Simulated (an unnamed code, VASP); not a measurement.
# Cs2ZnCl4 (Pnma): VASP beside the unnamed code, part 2 of 3

Aim: how closely do two programs agree when they are given the same cell, functional and k mesh? Of the first pair: The structure shown is the start of the unnamed-code relaxation below; VASP solves that cell, so the two are compared at the walk's first step.

VASP 6.6.1 and the unnamed code.

So far: Set-up; the unnamed code: relaxation, PBEsol.

## (3) VASP: single point, PBEsol, start cell, pair 1

Level of this step: PBEsol; plane waves and PAW (Cs_sv, Zn, Cl) (VASP).

The same cell, functional, mesh and smearing now go to VASP, with its own data sets.

Lines of VASP's logs that name or quote its potential files are left out.

INCAR reads:

```
SYSTEM = Cs2ZnCl4
PREC = Accurate
ENCUT = 400
EDIFF = 1E-06
NELM = 120
ISMEAR = -1
SIGMA = 0.01
LREAL = .FALSE.
ALGO = Normal
GGA = PS
NBANDS = 136
LORBIT = 11
LWAVE = .FALSE.
LCHARG = .FALSE.
ISIF = 2
LASPH = .TRUE.
GGA_COMPAT = .FALSE.
EFERMI = MIDGAP
KPAR = 4
```

POSCAR reads:

```
Cs2ZnCl4
1.0
    9.7908280000      0.0000000000      0.0000000000
    0.0000000000      7.4126440000      0.0000000000
    0.0000000000      0.0000000000     13.0270100000
Cs Zn Cl
8 4 16
Direct
    0.6366363499      0.7500000000      0.5949375950
    0.3633636501      0.2500000000      0.4050624050
    0.1366363499      0.7500000000      0.9050624050
    0.8633636501      0.2500000000      0.0949375950
    0.9815314905      0.7500000000      0.3250390535
    0.0184685095      0.2500000000      0.6749609465
    0.4815314905      0.7500000000      0.1749609465
    0.5184685095      0.2500000000      0.8250390535
    0.2338368114      0.7500000000      0.5784324262
    0.7661631886      0.2500000000      0.4215675738
    0.7338368114      0.7500000000      0.9215675738
    0.2661631886      0.2500000000      0.0784324262
    0.0038862903      0.7500000000      0.5949726760
    0.9961137097      0.2500000000      0.4050273240
    0.5038862903      0.7500000000      0.9050273240
    0.4961137097      0.2500000000      0.0949726760
    0.3156222334      0.7500000000      0.4148949759
    0.6843777666      0.2500000000      0.5851050241
    0.8156222334      0.7500000000      0.0851050241
    0.1843777666      0.2500000000      0.9148949759
    0.3219140404      0.9990703722      0.6535738439
    0.6780859596      0.4990703722      0.3464261561
    0.8219140404      0.5009296278      0.8464261561
    0.1780859596      0.0009296278      0.1535738439
    0.6780859596      0.0009296278      0.3464261561
    0.3219140404      0.5009296278      0.6535738439
    0.1780859596      0.4990703722      0.1535738439
    0.8219140404      0.9990703722      0.8464261561
```

KPOINTS reads:

```
Automatic mesh
0
Gamma
3 4 2
0 0 0
```

Potentials, in the order of the species: Cs_sv, Zn and Cl (PBE family, release 64).

Launch:

```
> mpirun -np 4 vasp_std
```

Numbers of over 12 decimals in the logs are rounded to 6 here.

What it wrote:

```text
[banner, memory and clock lines left out]
running    4 mpi-ranks, on    1 nodes
 distrk:  each k-point on    1 cores,    4 groups
 distr:  one band on    1 cores,    1 groups

 POSCAR found type information on POSCAR CsZnCl
 POSCAR found :  3 types and      28 ions
|                                                                             |
|               ----> ADVICE to this user running VASP <----                  |
|                                                                             |
|     You have a (more or less) 'large supercell' and for larger cells it     |
|     might be more efficient to use real-space projection operators.         |
|     Therefore, try LREAL= Auto in the INCAR file.                           |
|     Mind: For very accurate calculation, you might also keep the            |
|     reciprocal projection scheme (i.e. LREAL=.FALSE.).                      |
|                                                                             |

|                                                                             |
|               ----> ADVICE to this user running VASP <----                  |
|                                                                             |
|     You enforced a specific xc type in the INCAR file but a different       |
|     [... a line on the potential file left out ...]
|     I HOPE YOU KNOW WHAT YOU ARE DOING!                                     |
|                                                                             |

 LDA part: xc-table for (Slater+PW92), standard interpolation
 POSCAR, INCAR and KPOINTS ok, starting setup
 FFT: planning ... GRIDC
 FFT: planning ... GRID_SOFT
 FFT: planning ... GRID
 WAVECAR not read
 entering main loop
       N       E                     dE             d eps       ncg     rms          rms(c)
DAV:   1     0.181773689804E+04    0.18177E+04   -0.85076E+04  3272   0.126E+03
DAV:   2     0.152261760624E+03   -0.16655E+04   -0.16210E+04  3960   0.298E+02
DAV:   3    -0.890428840271E+02   -0.24130E+03   -0.24047E+03  3632   0.132E+02
DAV:   4    -0.970159581317E+02   -0.79731E+01   -0.79409E+01  3840   0.294E+01
DAV:   5    -0.972261263970E+02   -0.21017E+00   -0.20982E+00  3840   0.458E+00    0.157E+01
DAV:   6    -0.932385021604E+02    0.39876E+01   -0.85664E+00  5056   0.408E+01    0.128E+01
DAV:   7    -0.933786548937E+02   -0.14015E+00   -0.10709E+01  3776   0.708E+00    0.617E+00
DAV:   8    -0.932948386736E+02    0.83816E-01   -0.10964E+00  4584   0.439E+00    0.204E+00
DAV:   9    -0.933122662402E+02   -0.17428E-01   -0.11773E-01  4456   0.255E+00    0.521E-01
DAV:  10    -0.933179192640E+02   -0.56530E-02   -0.17101E-02  3784   0.578E-01    0.282E-01
DAV:  11    -0.933208397291E+02   -0.29205E-02   -0.56629E-03  3736   0.247E-01    0.137E-01
DAV:  12    -0.933212602735E+02   -0.42054E-03   -0.11026E-03  4224   0.124E-01    0.409E-02
DAV:  13    -0.933213017507E+02   -0.41477E-04   -0.13430E-04  4080   0.334E-02    0.173E-02
DAV:  14    -0.933213383408E+02   -0.36590E-04   -0.40118E-05  3664   0.229E-02    0.819E-03
DAV:  15    -0.933213409542E+02   -0.26134E-05   -0.11613E-05  4064   0.216E-02    0.351E-03
DAV:  16    -0.933213411793E+02   -0.22513E-06   -0.20596E-06  2392   0.889E-03
   1 F= -.93321341E+02 E0= -.93321341E+02  d E =0.000000E+00
```

Parts of OUTCAR (step 3):

```text
ion  position               nearest neighbor table
   1  0.637  0.750  0.595-
   2  0.363  0.250  0.405-
   3  0.137  0.750  0.905-
   4  0.863  0.250  0.095-
   5  0.982  0.750  0.325-
   6  0.018  0.250  0.675-
   7  0.482  0.750  0.175-
   8  0.518  0.250  0.825-
   9  0.234  0.750  0.578-  21 2.26  26 2.26  13 2.26  17 2.28
  10  0.766  0.250  0.422-  22 2.26  25 2.26  14 2.26  18 2.28
  11  0.734  0.750  0.922-  23 2.26  28 2.26  15 2.26  19 2.28
  12  0.266  0.250  0.078-  24 2.26  27 2.26  16 2.26  20 2.28
  13  0.004  0.750  0.595-   9 2.26
  14  0.996  0.250  0.405-  10 2.26
  15  0.504  0.750  0.905-  11 2.26
  16  0.496  0.250  0.095-  12 2.26
  17  0.316  0.750  0.415-   9 2.28
  18  0.684  0.250  0.585-  10 2.28
  19  0.816  0.750  0.085-  11 2.28
  20  0.184  0.250  0.915-  12 2.28
  21  0.322  0.999  0.654-   9 2.26
  22  0.678  0.499  0.346-  10 2.26
  23  0.822  0.501  0.846-  11 2.26
  24  0.178  0.001  0.154-  12 2.26
  25  0.678  0.001  0.346-  10 2.26
  26  0.322  0.501  0.654-   9 2.26
  27  0.178  0.499  0.154-  12 2.26
  28  0.822  0.999  0.846-  11 2.26

  LATTYP: Found a simple orthorhombic cell.
 ALAT       =     7.4126440000
 B/A-ratio  =     1.3208280338
 C/A-ratio  =     1.7574039708

 Subroutine GETGRP returns: Found  8 space group operations
 (whereof  2 operations were pure point group operations)

The static configuration has the point symmetry S_2 .
 The point group associated with its full space group is D_2h.

 Found     12 irreducible k-points:

   k-points           NKPTS =     12   k-points in BZ     NKDIM =     12   number of bands    NBANDS=    136

   dimension x,y,z NGX =    64 NGY =   48 NGZ =   90
   dimension x,y,z NGXF=   128 NGYF=   96 NGZF=  180

   ENCUT  =  400.0 eV  29.40 Ry    5.42 a.u.  15.97 12.09 21.24*2*pi/ulx,y,z

   NELECT =     232.0000    total number of electrons

 k-points in reciprocal lattice and weights: Automatic mesh
   0.00000000  0.00000000  0.00000000       0.042
   0.33333333  0.00000000  0.00000000       0.083
   0.00000000  0.25000000  0.00000000       0.083
   0.33333333  0.25000000  0.00000000       0.167
   0.00000000  0.50000000  0.00000000       0.042
   0.33333333  0.50000000  0.00000000       0.083
   0.00000000  0.00000000  0.50000000       0.042
   0.33333333  0.00000000  0.50000000       0.083
   0.00000000  0.25000000  0.50000000       0.083
   0.33333333  0.25000000  0.50000000       0.167
   0.00000000  0.50000000  0.50000000       0.042
   0.33333333  0.50000000  0.50000000       0.083

 average (electrostatic) potential at core
       1 -49.8387       2 -49.8387       3 -49.8387       4 -49.8387       5 -49.4336
       6 -49.4336       7 -49.4336       8 -49.4336       9 -37.7564      10 -37.7564
      11 -37.7564      12 -37.7564      13 -94.4658      14 -94.4658      15 -94.4658
      16 -94.4658      17 -94.4755      18 -94.4755      19 -94.4755      20 -94.4755
      21 -94.4264      22 -94.4264      23 -94.4264      24 -94.4264      25 -94.4264
      26 -94.4264      27 -94.4264      28 -94.4264

 E-fermi :   1.1422

 k-point     1 :       0.0000    0.0000    0.0000
  band No.  band energies     occupation
    ...
    112      -1.2888      2.00000
    113      -1.2436      2.00000
    114      -1.2384      2.00000
    115      -1.2300      2.00000
    116      -1.1426      2.00000
    117       3.4271      0.00000
    118       4.4063      0.00000
    119       4.4349      0.00000
    120       4.5995      0.00000
    121       5.1632      0.00000
    ...

 k-point     2 :       0.3333    0.0000    0.0000
  band No.  band energies     occupation
    ...
    112      -1.2546      2.00000
    113      -1.2501      2.00000
    114      -1.2414      2.00000
    115      -1.2347      2.00000
    116      -1.1736      2.00000
    117       3.8043      0.00000
    118       4.3527      0.00000
    119       4.5722      0.00000
    120       4.6338      0.00000
    121       5.0931      0.00000
    ...

 k-point     3 :       0.0000    0.2500    0.0000
  band No.  band energies     occupation
    ...
    112      -1.3955      2.00000
    113      -1.3943      2.00000
    114      -1.3438      2.00000
    115      -1.3396      2.00000
    116      -1.2542      2.00000
    117       3.7910      0.00000
    118       4.5798      0.00000
    119       4.6058      0.00000
    120       4.7130      0.00000
    121       5.3643      0.00000
    ...

  Total       -4.2022785     -3.2735263     -3.2464317      0.0000000      0.0000000      0.0000000
  in kB       -7.1212806     -5.5473952     -5.5014801      0.0000000      0.0000000      0.0000000
  external PRESSURE =      -6.0567186 kB  Pullay stress =       0.0000000 kB

  energy-cutoff  :      400.00
  volume of cell :      945.45
      direct lattice vectors                 reciprocal lattice vectors
     9.790828000  0.000000000  0.000000000     0.102136408  0.000000000  0.000000000
     0.000000000  7.412644000  0.000000000     0.000000000  0.134904631  0.000000000
     0.000000000  0.000000000 13.027010000     0.000000000  0.000000000  0.076763586

 POSITION                                       TOTAL-FORCE (eV/Angst)
 -----------------------------------------------------------------------------------
      6.23320      5.55948      7.75026        -0.016469      0.000000     -0.031482
      3.55763      1.85316      5.27675         0.016469      0.000000      0.031482
      1.33778      5.55948     11.79026        -0.016469      0.000000      0.031482
      8.45304      1.85316      1.23675         0.016469      0.000000     -0.031482
      9.61001      5.55948      4.23429         0.002391      0.000000      0.013704
      0.18082      1.85316      8.79272        -0.002391      0.000000     -0.013704
      4.71459      5.55948      2.27922         0.002391      0.000000     -0.013704
      5.07624      1.85316     10.74779        -0.002391      0.000000      0.013704
      2.28946      5.55948      7.53525        -0.016714      0.000000     -0.009003
      7.50137      1.85316      5.49176         0.016714      0.000000      0.009003
      7.18487      5.55948     12.00527        -0.016714      0.000000      0.009003
      2.60596      1.85316      1.02174         0.016714      0.000000     -0.009003
      0.03805      5.55948      7.75071         0.079336      0.000000     -0.022818
      9.75278      1.85316      5.27630        -0.079336      0.000000      0.022818
      4.93346      5.55948     11.78980         0.079336      0.000000      0.022818
      4.85736      1.85316      1.23721        -0.079336      0.000000     -0.022818
      3.09020      5.55948      5.40484        -0.047978      0.000000      0.037694
      6.70062      1.85316      7.62217         0.047978     -0.000000     -0.037694
      7.98562      5.55948      1.10866        -0.047978      0.000000     -0.037694
      1.80521      1.85316     11.91835         0.047978     -0.000000      0.037694
      3.15181      7.40575      8.51411        -0.005419     -0.003556     -0.022128
      6.63902      3.69943      4.51290         0.005419     -0.003556      0.022128
      8.04722      3.71321     11.02640        -0.005419      0.003556      0.022128
      1.74361      0.00689      2.00061         0.005419      0.003556     -0.022128
      6.63902      0.00689      4.51290         0.005419      0.003556      0.022128
      3.15181      3.71321      8.51411        -0.005419      0.003556     -0.022128
      1.74361      3.69943      2.00061         0.005419     -0.003556     -0.022128
      8.04722      7.40575     11.02640        -0.005419     -0.003556      0.022128
 -----------------------------------------------------------------------------------
    total drift:                               -0.000000      0.000000      0.000000

  FREE ENERGIE OF THE ION-ELECTRON SYSTEM (eV)
  ---------------------------------------------------
  free  energy   TOTEN  =       -93.3213411793 eV

  energy  without entropy=      -93.3213411793  energy(sigma->0) =      -93.32134118

 total charge
# of ion       s       p       d       tot
------------------------------------------
    1        1.849   4.699   0.017   6.565
    2        1.849   4.699   0.017   6.565
    3        1.849   4.699   0.017   6.565
    4        1.849   4.699   0.017   6.565
    5        1.851   4.699   0.026   6.577
    6        1.851   4.699   0.026   6.577
    7        1.851   4.699   0.026   6.577
    8        1.851   4.699   0.026   6.577
    9        0.482   0.471   9.848  10.801
   10        0.482   0.471   9.848  10.801
   11        0.482   0.471   9.848  10.801
   12        0.482   0.471   9.848  10.801
   13        1.582   3.513   0.000   5.096
   14        1.582   3.513   0.000   5.096
   15        1.582   3.513   0.000   5.096
   16        1.582   3.513   0.000   5.096
   17        1.583   3.517   0.000   5.100
   18        1.583   3.517   0.000   5.100
   19        1.583   3.517   0.000   5.100
   20        1.583   3.517   0.000   5.100
   21        1.583   3.518   0.000   5.101
   22        1.583   3.518   0.000   5.101
   23        1.583   3.518   0.000   5.101
   24        1.583   3.518   0.000   5.101
   25        1.583   3.518   0.000   5.101
   26        1.583   3.518   0.000   5.101
   27        1.583   3.518   0.000   5.101
   28        1.583   3.518   0.000   5.101
--------------------------------------------------
tot         42.058  95.740  39.565 177.362

[... 3 further parts left out ...]
```

The run ends at a pressure of -0.61 GPa, with forces up to 0.083 eV/Å.

## (4) Differences

Known differences besides the potentials themselves: the cutoff is 420 eV in the unnamed code and 400 eV in VASP; the unnamed code makes its cores anew for this functional, VASP keeps those of its PBE data sets. Total energies have different zeros and are not compared.

Forces on 10 of the 28 atoms, those with the largest forces and the largest differences (eV/Å; atoms numbered as in POSCAR):

```
atom        unnamed x, y, z           VASP x, y, z
Cl13   0.095, 0.000, -0.027   0.079, 0.000, -0.023
Cl14   -0.095, 0.000, 0.027   -0.079, 0.000, 0.023
Cl15    0.095, 0.000, 0.027    0.079, 0.000, 0.023
Cl16  -0.095, 0.000, -0.027  -0.079, 0.000, -0.023
Cl18   0.055, 0.000, -0.052   0.048, 0.000, -0.038
Cl19  -0.055, 0.000, -0.052  -0.048, 0.000, -0.038
Cl20    0.055, 0.000, 0.052    0.048, 0.000, 0.038
Cl25    0.012, 0.016, 0.030    0.005, 0.004, 0.022
Cl26  -0.012, 0.016, -0.030  -0.005, 0.004, -0.022
Cl27  0.012, -0.016, -0.030  0.005, -0.004, -0.022
```

The forces differ by 7.2 meV/Å r.m.s., which is 28.4 % of the r.m.s. force of 0.025 eV/Å (both taken over all components).

## (5) the unnamed code: relaxation, PBEsol

This run makes the geometry at which the two programs are then compared. The cell compared in this pair holds 909.86 Å³, against 945.45 Å³ for the pair before.

The structure compared here is the end of the unnamed-code relaxation.

This is the run of step 2 again, met here at its other cell.

(Part 2 of 3 ends here.)

[Lines on the potential files, build, host, timing and source positions are cut from VASP's logs without a mark.]

[Logs are printed without paths, hosts, clocks, repeated set-up lines and the standing remarks that a program may print on its own settings, such as how far it seeks lower states.]

[Hosts, paths, dates, database ids (printed as entryN), source tags and the programs' standing remarks are cut or masked in the printed files.]

[VASP runs that did not converge can be left out without a line of their own.]
